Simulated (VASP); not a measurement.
# HgF2 (Fm-3m) in VASP: a series of runs

The runs below take HgF2 through single point, relaxation of cell and atoms, with PBE.

Program: VASP 6.6.1. These are calculated values, not measurements. Logs are shortened: lines on timing, memory, paths and dates and some standing lists are left out, and cuts for length are marked.

### 1 The structure

It takes space group Fm-3m (No. 225, cubic). Conventional cell: a = 5.637 Å, b = 5.637 Å, c = 5.637 Å, α = 90.00°, β = 90.00°, γ = 90.00°. Around Hg (site symmetry m-3m) lie 8 F at 2.44 Å. F (site symmetry -43m) has 4 Hg at 2.44 Å as nearest neighbours.

The cell comes from a database or a generator and needn't be the stable form of this composition.

### 2 Single point, PBE

Contents of INCAR:

```
SYSTEM = HgF2
PREC     = Accurate       ! precision mode
ENCUT    = 520            ! plane-wave cutoff, eV
EDIFF    = 1E-7           ! SCF threshold, eV
ISMEAR   = 0              ! smearing method
SIGMA    = 0.1            ! smearing width, eV
LREAL    = .False.        ! projectors in reciprocal space
LASPH    = .True.         ! aspherical terms in the spheres
NELM     = 100            ! most SCF steps
ALGO     = Fast           ! electronic algorithm
ISIF     = 2              ! what is computed and relaxed
LWAVE    = .False.        ! write WAVECAR
LCHARG   = .True.         ! write CHGCAR
GGA      = PE             ! functional
LELF     = .True.         ! ELF
LVHAR    = .True.       
NBANDS   = 20             ! bands
```

Contents of KPOINTS:

```
regular mesh
0
Gamma
  6 6 6
  0 0 0
```

Contents of POSCAR:

```
HgF2
1.0
    0.0000000000      2.8187175840      2.8187175840
    2.8187175840      0.0000000000      2.8187175840
    2.8187175840      2.8187175840      0.0000000000
Hg F
1 2
Direct
    0.0000000000      0.0000000000      0.0000000000
    0.7500000000      0.7500000000      0.7500000000
    0.2500000000      0.2500000000      0.2500000000
```

Potentials or basis: VASP PAW PBE potentials, release 64 (Hg, F).

Started as:

```
> cat potpaw_PBE.64/Hg/POTCAR potpaw_PBE.64/F/POTCAR > POTCAR
> mpirun -np 1 vasp_std > vasp.out
```

OUTCAR:

```text
SYSTEM = HgF2
   PREC = Accurate
   ENCUT = 520
   EDIFF = 1E-7
   ISMEAR = 0
   LREAL = .False.
   LASPH = .True.
   NELM = 100
   ISIF = 2
   GGA = PE

 ion  position               nearest neighbor table
   1  0.000  0.000  0.000-   2 2.44   2 2.44   2 2.44   2 2.44   3 2.44   3 2.44   3 2.44   3 2.44

   2  0.750  0.750  0.750-   1 2.44   1 2.44   1 2.44   1 2.44
   3  0.250  0.250  0.250-   1 2.44   1 2.44   1 2.44   1 2.44

  LATTYP: Found a face centered cubic cell.
 ALAT       =     5.6374351680

  Lattice vectors:

 A1 = (   0.0000000000,   2.8187175840,   2.8187175840)
 A2 = (   2.8187175840,   0.0000000000,   2.8187175840)
 A3 = (   2.8187175840,   2.8187175840,   0.0000000000)

Analysis of symmetry for initial positions (statically):
=====================================================================
 Subroutine PRICEL returns:
 Original cell was already a primitive cell.

 Routine SETGRP: Setting up the symmetry group for a
 face centered cubic supercell.

 Subroutine GETGRP returns: Found 48 space group operations
 (whereof 48 operations were pure point group operations)
 out of a pool of 48 trial point group operations.

The static configuration has the point symmetry O_h .

Analysis of symmetry for dynamics (positions and initial velocities):
=====================================================================
 Subroutine PRICEL returns:
 Original cell was already a primitive cell.

 Routine SETGRP: Setting up the symmetry group for a
 face centered cubic supercell.

 Subroutine GETGRP returns: Found 48 space group operations
 (whereof 48 operations were pure point group operations)
 out of a pool of 48 trial point group operations.

The dynamic configuration has the point symmetry O_h .

 Subroutine INISYM returns: Found 48 space group operations
 (whereof 48 operations are pure point group operations),
 and found     1 'primitive' translations

----------------------------------------------------------------------------------------

                                     Primitive cell

  volume of cell :      44.7904

  direct lattice vectors                    reciprocal lattice vectors
     0.000000000  2.818717584  2.818717584    -0.177385632  0.177385632  0.177385632
     2.818717584  0.000000000  2.818717584     0.177385632 -0.177385632  0.177385632
     2.818717584  2.818717584  0.000000000     0.177385632  0.177385632 -0.177385632

  length of vectors
     3.986268636  3.986268636  3.986268636     0.307240927  0.307240927  0.307240927

  position of ions in fractional coordinates (direct lattice)
     0.000000000  0.000000000  0.000000000
     0.750000000  0.750000000  0.750000000
     0.250000000  0.250000000  0.250000000

  ion indices of the primitive-cell ions
   primitive index   ion index
                 1           1
                 2           2
                 3           3

----------------------------------------------------------------------------------------

 KPOINTS: regular mesh

Automatic generation of k-mesh.
 Grid dimensions read from file:
 generate k-points for:    6    6    6

 Generating k-lattice:

  Cartesian coordinates                     Fractional coordinates (reciprocal lattice)
    -0.029564272  0.029564272  0.029564272     0.166666667  0.000000000  0.000000000
     0.029564272 -0.029564272  0.029564272     0.000000000  0.166666667  0.000000000
     0.029564272  0.029564272 -0.029564272     0.000000000  0.000000000  0.166666667

  Length of vectors
     0.051206821  0.051206821  0.051206821

  Shift w.r.t. Gamma in fractional coordinates (k-lattice)
     0.000000000  0.000000000  0.000000000

 Subroutine IBZKPT returns following result:
 ===========================================

 Found     16 irreducible k-points:

 Following reciprocal coordinates:
            Coordinates               Weight
  0.000000  0.000000  0.000000      1.000000
  0.166667  0.000000  0.000000      8.000000
  0.333333  0.000000  0.000000      8.000000
  0.500000  0.000000  0.000000      4.000000
  0.166667  0.166667  0.000000      6.000000
  0.333333  0.166667  0.000000     24.000000
[... 8 lines left out ...]
 -0.333333  0.333333  0.166667     24.000000
 -0.333333  0.500000  0.166667     12.000000
   k-points           NKPTS =     16   k-points in BZ     NKDIM =     16   number of bands    NBANDS=     20
   number of dos      NEDOS =    301   number of ions     NIONS =      3
   total plane-waves  NPLWV =  27000
   dimension x,y,z NGX =    30 NGY =   30 NGZ =   30
   dimension x,y,z NGXF=    60 NGYF=   60 NGZF=   60
   ions per type =               1   2
   NGX,Y,Z   is equivalent  to a cutoff of  12.51, 12.51, 12.51 a.u.
   NGXF,Y,Z  is equivalent  to a cutoff of  25.02, 25.02, 25.02 a.u.
 SYSTEM =  HgF2
   PREC   = accura    normal or accurate (medium, high low for compatibility)
   ISTART =      0    job   : 0-new  1-cont  2-samecut
   ICHARG =      2    charge: 1-file 2-atom 10-const
   ISPIN  =      1    spin polarized calculation?
   LNONCOLLINEAR =      F non collinear calculations
   LSORBIT =      F    spin-orbit coupling
   LASPH  =      T    aspherical Exc in radial PAW
   ENCUT  =  520.0 eV  38.22 Ry    6.18 a.u.   7.41  7.41  7.41*2*pi/ulx,y,z
   NELM   =    100;   NELMIN=  2; NELMDL= -5     # of ELM steps
   EDIFF  = 0.1E-06   stopping-criterion for ELM
   LREAL  =      F    real-space projection
   EDIFFG = 0.1E-05   stopping-criterion for IOM
   NSW    =      0    number of steps for IOM
   IBRION =     -1    ionic relax: 0-MD 1-quasi-New 2-CG
   NFREE  =      0    steps in history (QN), initial steepest desc. (CG)
   ISIF   =      2    stress and relaxation
   ISYM   =      2    0-nonsym 1-usesym 2-fastsym
   POTIM  = 0.5000    time-step for ionic-motion
   TEBEG  =    0.0;   TEEND  =   0.0 temperature during run
   PSTRESS=    0.0 pullay stress
   NELECT =      26.0000    total number of electrons
   NUPDOWN=      -1.0000    fix difference up-down
   EMIN   =  10.00;   EMAX   =-10.00  energy-range for DOS
   EFERMI =   0.00;   METHOD = LEGACY
   ISMEAR =     0;   SIGMA  =   0.10  broadening in eV -4-tet -1-fermi 0-gaus
   EFERMI_NEDOS =   21; number of points for ismear=-14 and -15
   IALGO  =     68    algorithm
   IMIX   =      4    mixing-type and parameters
     AMIX     =   0.40;   BMIX     =  1.00
     AMIX_MAG =   1.60;   BMIX_MAG =  1.00
  volume/ion in A,a.u.               =      14.93       100.75
  Fermi-wavevector in a.u.,A,eV,Ry     =   1.365645  2.580694 25.374667  1.864985
  Thomas-Fermi vector in A             =   2.491855
   LORBIT       =      0    0 simple, 1 ext, 2 COOP (PROOUT), +10 PAW based schemes
   GGA     = PE    functional components
   LHFCALC =     F    Hartree Fock is set to
   AEXX    =    0.0000 exact exchange contribution
   IVDW    =     0    specifies the selected vdW correction
   LEPSILON=     F    determine dielectric tensor
   LRPA    =     F    only Hartree local field effects (RPA)
 non-spin polarized calculation
 RMM-DIIS sequential band-by-band and
 Gauss-broadening in eV      SIGMA  =   0.10
  energy-cutoff  :      520.00
  volume of cell :       44.79
 maximum number of plane-waves:      1243
 NGX is ok and might be reduce to    30
   NGX = 15   NGY = 15   NGZ = 15

 number of electron      26.0000029 magnetization

 Free energy of the ion-electron system (eV)
  ---------------------------------------------------
  ext. energy  EPLUGINS =         0.00000000
  ---------------------------------------------------
  free energy    TOTEN  =        -7.97397331 eV

  energy without entropy =       -7.97397331  energy(sigma->0) =       -7.97397331

 E-fermi :  -1.0253     XC(G=0):  -9.9396

 val. band max:       -1.4832242147   @ k =   0.0000   0.0000   0.0000
 cond. band min:      -0.5803775235   @ k =   0.0000   0.0000   0.0000
 fundamental gap:      0.9028466912
 Fermi energy:        -1.0253055587

 k-point     1 :       0.0000    0.0000    0.0000
  band No.  band energies     occupation
      1     -22.1864      2.00000
      2     -21.3886      2.00000
      3      -6.2708      2.00000
      4      -6.2708      2.00000
      5      -6.2708      2.00000
      6      -4.6690      2.00000
[... 12 lines left out ...]
     19      18.1200      0.00000
     20      18.1200      0.00000

 k-point     2 :       0.1667    0.0000    0.0000
  band No.  band energies     occupation
      1     -22.1200      2.00000
      2     -21.4421      2.00000
      3      -6.1607      2.00000
      4      -6.1607      2.00000
      5      -5.9757      2.00000
      6      -4.7209      2.00000
[... 12 lines left out ...]
     19      17.2366      0.00000
     20      17.2366      0.00000

 k-point     3 :       0.3333    0.0000    0.0000
  band No.  band energies     occupation
      1     -21.9574      2.00000
      2     -21.5784      2.00000
      3      -5.9544      2.00000
      4      -5.9544      2.00000
      5      -5.1946      2.00000
      6      -4.7084      2.00000
[... 12 lines left out ...]
     19      16.3727      0.00000
     20      16.3727      0.00000

 k-point     4 :       0.5000    0.0000    0.0000
  band No.  band energies     occupation
      1     -21.7911      2.00000
      2     -21.7295      2.00000
      3      -5.8740      2.00000
      4      -5.8740      2.00000
      5      -4.7352      2.00000
      6      -4.5825      2.00000
[... 245 lines left out ...]
 k-point    15 :      -0.3333    0.3333    0.1667
  band No.  band energies     occupation
      1     -21.7557      2.00000
      2     -21.7403      2.00000
      3      -5.7201      2.00000
      4      -5.5717      2.00000
      5      -5.3407      2.00000
      6      -4.8923      2.00000
[... 12 lines left out ...]
     19      16.6419      0.00000
     20      18.9114      0.00000

 k-point    16 :      -0.3333    0.5000    0.1667
  band No.  band energies     occupation
      1     -21.7890      2.00000
      2     -21.6980      2.00000
      3      -6.0298      2.00000
      4      -5.2398      2.00000
      5      -5.0979      2.00000
      6      -5.0544      2.00000
[... 12 lines left out ...]
     19      17.7028      0.00000
     20      18.1002      0.00000

------------------------ aborting loop because EDIFF is reached ----------------------------------------

  FORCE on cell =-STRESS in cart. coord.  units (eV):
  Direction    XX          YY          ZZ          XY          YZ          ZX
  --------------------------------------------------------------------------------------
  -------------------------------------------------------------------------------------
  Total        0.1811861      0.1811861      0.1811861      0.0000000     -0.0000000      0.0000000
  in kB        6.4811306      6.4811306      6.4811306      0.0000000     -0.0000000      0.0000000
  external PRESSURE =       6.4811306 kB  Pullay stress =       0.0000000 kB

 VOLUME and BASIS-vectors are now :
 -----------------------------------------------------------------------------
  energy-cutoff  :      520.00
  volume of cell :       44.79
      direct lattice vectors                 reciprocal lattice vectors
     0.000000000  2.818717584  2.818717584    -0.177385632  0.177385632  0.177385632
     2.818717584  0.000000000  2.818717584     0.177385632 -0.177385632  0.177385632
     2.818717584  2.818717584  0.000000000     0.177385632  0.177385632 -0.177385632

 POSITION                                       TOTAL-FORCE (eV/Angst)
 -----------------------------------------------------------------------------------
      0.00000      0.00000      0.00000         0.000000      0.000000     -0.000000
      4.22808      4.22808      4.22808        -0.000000     -0.000000     -0.000000
      1.40936      1.40936      1.40936         0.000000      0.000000      0.000000
 -----------------------------------------------------------------------------------
    total drift:                                0.000000     -0.000000      0.000000

  FREE ENERGIE OF THE ION-ELECTRON SYSTEM (eV)
  ---------------------------------------------------
  free  energy   TOTEN  =        -7.9739733103 eV

  energy  without entropy=       -7.9739733103  energy(sigma->0) =       -7.97397331
```

Run time: 18 s. Hardware: 1 thread of Intel Xeon Platinum 8259CL at 2.50GHz (Skylake/Cascade Lake), shared host; peak memory 0.17 GiB.

Results:

```
Free energy            : -7.9740 eV
Pressure               : 0.6 GPa
Band gap on the k mesh : 0.90 eV, direct
```

Caveat: spin-orbit coupling is left out, which moves the levels of the heavy elements.

(Part 1 of 2 ends here.)
